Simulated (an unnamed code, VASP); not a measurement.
# Co3Sn2S2: VASP beside the unnamed code

Aim: how closely do two programs agree when they are given the same cell, functional and k mesh?

Calculated with the unnamed code; plane waves, with VASP 6.6.1 beside it; single point at PBE, single point at PBEsol and single point at PBEsol, DFT+U.

**1. Set-up**

It takes space group R-3m (No. 166, trigonal). Conventional cell: a = 5.357 Å, b = 5.357 Å, c = 13.127 Å, α = 90.00°, β = 90.00°, γ = 120.00°. Nearest to Sn lie 6 Co at 2.68 Å and 6 S at 3.16 Å. Nearest to Sn lie 6 Co at 2.68 Å and 2 S at 2.85 Å. Nearest to Co lie 2 S at 2.17 Å. S has 3 Co at 2.17 Å and 4 Sn at 2.85 to 3.16 Å nearest. Farther neighbours and most contacts between anions are not listed.

**2. VASP: single point, PBE**

A single point gives forces, pressure and levels at one fixed geometry, so differences don't come from the geometry; what else differs is listed under the comparison.

Lines of VASP's logs that name or quote its potential files are left out.

Contents of INCAR:

```
SYSTEM = Co3Sn2S2
PREC = Accurate
ENCUT = 400
EDIFF = 1E-06
NELM = 150
ISMEAR = 1
SIGMA = 0.15
LREAL = .FALSE.
ALGO = Normal
GGA = PE
NBANDS = 45
ISPIN = 2
MAGMOM = 0 0 2 2 2 0 0
LMAXMIX = 4
LORBIT = 11
LWAVE = .FALSE.
LCHARG = .FALSE.
KPAR = 4
```

Contents of POSCAR:

```
Co3Sn2S2
1.0
    2.6786950000      1.5465452793      4.3758000000
   -2.6786950000      1.5465452793      4.3758000000
    0.0000000000     -3.0930905587      4.3758000000
Sn Co S
2 3 2
Direct
    0.0000000000      0.0000000000      0.0000000000
    0.5000000000      0.5000000000      0.5000000000
    0.0000000000      0.5000000000      0.0000000000
    0.5000000000      0.0000000000      0.0000000000
    0.0000000000      0.0000000000      0.5000000000
    0.7170000000      0.7170000000      0.7170000000
    0.2830000000      0.2830000000      0.2830000000
```

Contents of KPOINTS:

```
Automatic mesh
0
Gamma
8 8 8
0 0 0
```

Potentials, in the order of the species: Sn_d, Co and S (PBE family, release 64).

On the command line:

```console
mpirun -np 4 vasp_std
```

Numbers of over 12 decimals in the logs are rounded to 6 here.

Output:

```text
[banner, memory and clock lines left out]
running    4 mpi-ranks, on    1 nodes
 distrk:  each k-point on    1 cores,    4 groups
 distr:  one band on    1 cores,    1 groups

 POSCAR found type information on POSCAR SnCoS
 POSCAR found :  3 types and       7 ions
 LDA part: xc-table for (Slater+PW92), standard interpolation
 POSCAR, INCAR and KPOINTS ok, starting setup
 FFT: planning ... GRIDC
 FFT: planning ... GRID_SOFT
 FFT: planning ... GRID
 WAVECAR not read
 entering main loop
       N       E                     dE             d eps       ncg     rms          rms(c)
DAV:   1     0.617411184440E+03    0.61741E+03   -0.25050E+04 11952   0.179E+03
DAV:   2     0.565299068173E+02   -0.56088E+03   -0.53562E+03 11700   0.484E+02
DAV:   3    -0.356699177314E+02   -0.92200E+02   -0.88003E+02 12619   0.183E+02
DAV:   4    -0.414984155998E+02   -0.58285E+01   -0.57347E+01 13607   0.484E+01
DAV:   5    -0.416885263352E+02   -0.19011E+00   -0.18992E+00 15065   0.845E+00    0.231E+01
DAV:   6    -0.480707286939E+02   -0.63822E+01   -0.44754E+01 13618   0.771E+01    0.280E+01
DAV:   7    -0.393235481289E+02    0.87472E+01   -0.22845E+01 13566   0.664E+01    0.809E+00
DAV:   8    -0.394299912648E+02   -0.10644E+00   -0.30137E+00 14545   0.983E+00    0.402E+00
DAV:   9    -0.394139064243E+02    0.16085E-01   -0.33134E-01 13843   0.553E+00    0.169E+00
DAV:  10    -0.394164376061E+02   -0.25312E-02   -0.31248E-02 15676   0.130E+00    0.104E+00
DAV:  11    -0.394217633967E+02   -0.53258E-02   -0.13797E-02 17026   0.998E-01    0.474E-01
DAV:  12    -0.394229361973E+02   -0.11728E-02   -0.43154E-03 16256   0.519E-01    0.177E-01
DAV:  13    -0.394230468927E+02   -0.11070E-03   -0.59517E-04 13198   0.171E-01    0.884E-02
DAV:  14    -0.394230495714E+02   -0.26787E-05   -0.47923E-05 15817   0.432E-02    0.416E-02
DAV:  15    -0.394230553658E+02   -0.57944E-05   -0.17288E-05 13968   0.343E-02    0.135E-02
DAV:  16    -0.394230566104E+02   -0.12447E-05   -0.28476E-06 10436   0.142E-02    0.404E-03
DAV:  17    -0.394230566467E+02   -0.36234E-07   -0.32346E-07  7275   0.507E-03
   1 F= -.39423057E+02 E0= -.39425569E+02  d E =0.753567E-02  mag=     1.0180
```

OUTCAR, selected parts (step 2):

```text
ion  position               nearest neighbor table
   1  0.000  0.000  0.000-   3 2.68   4 2.68   3 2.68   4 2.68   5 2.68   5 2.68   6 3.16   7 3.16
                             6 3.16   7 3.16   6 3.16   7 3.16
   2  0.500  0.500  0.500-   5 2.68   5 2.68   4 2.68   3 2.68   3 2.68   4 2.68   6 2.85   7 2.85

  LATTYP: Found a trigonal (rhomboedric) cell.
 ALAT       =     5.3586224763
 COS(alpha) =     0.5002299723

 Subroutine GETGRP returns: Found 12 space group operations
 (whereof 12 operations were pure point group operations)

The static configuration has the point symmetry D_3d.

 Found     65 irreducible k-points:

   k-points           NKPTS =     65   k-points in BZ     NKDIM =     65   number of bands    NBANDS=     45

   dimension x,y,z NGX =    36 NGY =   36 NGZ =   36
   dimension x,y,z NGXF=    72 NGYF=   72 NGZF=   72

   ENCUT  =  400.0 eV  29.40 Ry    5.42 a.u.   8.74  8.74  8.74*2*pi/ulx,y,z

   NELECT =      67.0000    total number of electrons

 k-points in reciprocal lattice and weights: Automatic mesh
   0.00000000  0.00000000  0.00000000       0.002
   0.12500000  0.00000000  0.00000000       0.012
   0.25000000  0.00000000  0.00000000       0.012
   0.37500000  0.00000000  0.00000000       0.012
   0.50000000  0.00000000  0.00000000       0.006
   0.12500000  0.12500000  0.00000000       0.012
   0.25000000  0.12500000  0.00000000       0.023
   0.37500000  0.12500000  0.00000000       0.023
   0.50000000  0.12500000  0.00000000       0.023
[...]
-0.37500000  0.50000000  0.37500000       0.012
   0.50000000  0.50000000  0.50000000       0.002

 average (electrostatic) potential at core
       1 -97.5325       2 -97.4174       3 -78.7267       4 -78.7267       5 -78.7267
       6 -82.9236       7 -82.9236

 E-fermi :   9.7548

 spin component 1
 k-point     1 :       0.0000    0.0000    0.0000
  band No.  band energies     occupation
    ...
     32       8.8224      1.00000
     33       8.8224      1.00000
     34       9.4248      1.00398
     35       9.7205      0.68771
     36       9.7205      0.68771
     37       9.8622      0.03461
     38      10.3731     -0.00000
     39      13.1385      0.00000
     40      13.1385      0.00000
     41      13.5999      0.00000
    ...

 k-point     2 :       0.1250    0.0000    0.0000
  band No.  band energies     occupation
    ...
     31       8.7531      1.00000
     32       8.8545      1.00000
     33       8.8667      1.00000
     34       9.4785      1.01287
     35       9.7331      0.62073
     36       9.7821      0.34871
     37      10.2135     -0.00007
     38      10.4811     -0.00000
     39      12.7947      0.00000
     40      12.9177      0.00000
    ...

 k-point     3 :       0.2500    0.0000    0.0000
  band No.  band energies     occupation
    ...
     31       8.7254      1.00000
     32       8.8482      1.00000
     33       8.9566      1.00000
     34       9.6723      0.89615
     35       9.6736      0.89185
     36      10.0110     -0.01821
     37      10.6108     -0.00000
     38      11.2405     -0.00000
     39      12.3564     -0.00000
     40      12.6093     -0.00000
    ...

 k-point     4 :       0.3750    0.0000    0.0000
  band No.  band energies     occupation
    ...
     30       8.6766      1.00000
     31       8.7547      1.00000
     32       8.7725      1.00000
     33       9.1470      1.00000
     34       9.6328      0.99335
     35       9.8485      0.06905
     36      10.4273     -0.00000
     37      10.5388     -0.00000
     38      12.1226     -0.00000
     39      12.1302     -0.00000
    ...

 k-point     5 :       0.5000    0.0000    0.0000
  band No.  band energies     occupation
    ...
     29       8.5908      1.00000
     30       8.6222      1.00000
     31       8.7319      1.00000
     32       8.8121      1.00000
     33       9.3002      1.00008
     34       9.7650      0.44251
     35       9.9037     -0.02434
     36      10.1600     -0.00045
     37      11.0791     -0.00000
     38      11.6250     -0.00000
    ...

 k-point     6 :       0.1250    0.1250    0.0000
  band No.  band energies     occupation
    ...
     30       8.4296      1.00000
     31       8.7527      1.00000
     32       8.8412      1.00000
     33       8.8689      1.00000
     34       9.4504      1.00726
     35       9.8361      0.10775
     36       9.9198     -0.03265
     37      10.1665     -0.00036
     38      10.6028     -0.00000
     39      12.5460     -0.00000
    ...

  Total        0.4019529      0.4019529     -0.0544888      0.0000000      0.0000000     -0.0000000
  in kB        5.9209466      5.9209466     -0.8026449      0.0000000      0.0000000     -0.0000000
  external PRESSURE =       3.6797494 kB  Pullay stress =       0.0000000 kB

  energy-cutoff  :      400.00
  volume of cell :      108.77
      direct lattice vectors                 reciprocal lattice vectors
     2.678695000  1.546545279  4.375800000     0.186658056  0.107767079  0.076176547
    -2.678695000  1.546545279  4.375800000    -0.186658056  0.107767079  0.076176547
     0.000000000 -3.093090559  4.375800000     0.000000000 -0.215534157  0.076176547

 POSITION                                       TOTAL-FORCE (eV/Angst)
 -----------------------------------------------------------------------------------
      0.00000      0.00000      0.00000         0.000000      0.000000     -0.000000
      0.00000     -0.00000      6.56370         0.000000      0.000000     -0.000000
     -1.33935      0.77327      2.18790         0.000000      0.000000     -0.000000
      1.33935      0.77327      2.18790         0.000000      0.000000     -0.000000
      0.00000     -1.54655      2.18790        -0.000000      0.000000     -0.000000
      0.00000     -0.00000      9.41235         0.000000     -0.000000      0.492744
      0.00000     -0.00000      3.71505         0.000000      0.000000     -0.492744
 -----------------------------------------------------------------------------------
    total drift:                               -0.000000      0.000000      0.000000

  FREE ENERGIE OF THE ION-ELECTRON SYSTEM (eV)
  ---------------------------------------------------
  free  energy   TOTEN  =       -39.4230566467 eV

  energy  without entropy=      -39.4305923209  energy(sigma->0) =      -39.42556854

 total charge
# of ion       s       p       d       tot
------------------------------------------
    1        1.171   1.024  10.037  12.232
    2        1.177   1.044  10.044  12.265
    3        0.402   0.528   7.489   8.419
    4        0.402   0.528   7.489   8.419
    5        0.402   0.528   7.489   8.419
    6        1.344   2.343   0.000   3.687
    7        1.344   2.343   0.000   3.687
--------------------------------------------------
tot          6.242   8.339  42.548  57.129

 magnetization (x)
# of ion       s       p       d       tot
------------------------------------------
    1        0.007  -0.022  -0.004  -0.019
    2        0.018  -0.026  -0.004  -0.011
    3       -0.000  -0.006   0.358   0.352
    4       -0.000  -0.006   0.358   0.352
    5       -0.000  -0.006   0.358   0.352
    6       -0.000   0.011   0.000   0.011
    7       -0.000   0.011   0.000   0.011
--------------------------------------------------
tot          0.023  -0.044   1.067   1.046

[... 6 further parts left out ...]
```

The magnetic state follows from one typed start and may not be the lowest.

(Part 1 of 3 ends here.)

[Lines on the potential files, build, host, timing and source positions are cut from VASP's logs without a mark.]

[Logs are printed without paths, hosts, clocks, repeated set-up lines and the standing remarks that a program may print on its own settings, such as how far it seeks lower states.]

[Hosts, paths, dates, database ids (printed as entryN), source tags and the programs' standing remarks are cut or masked in the printed files.]
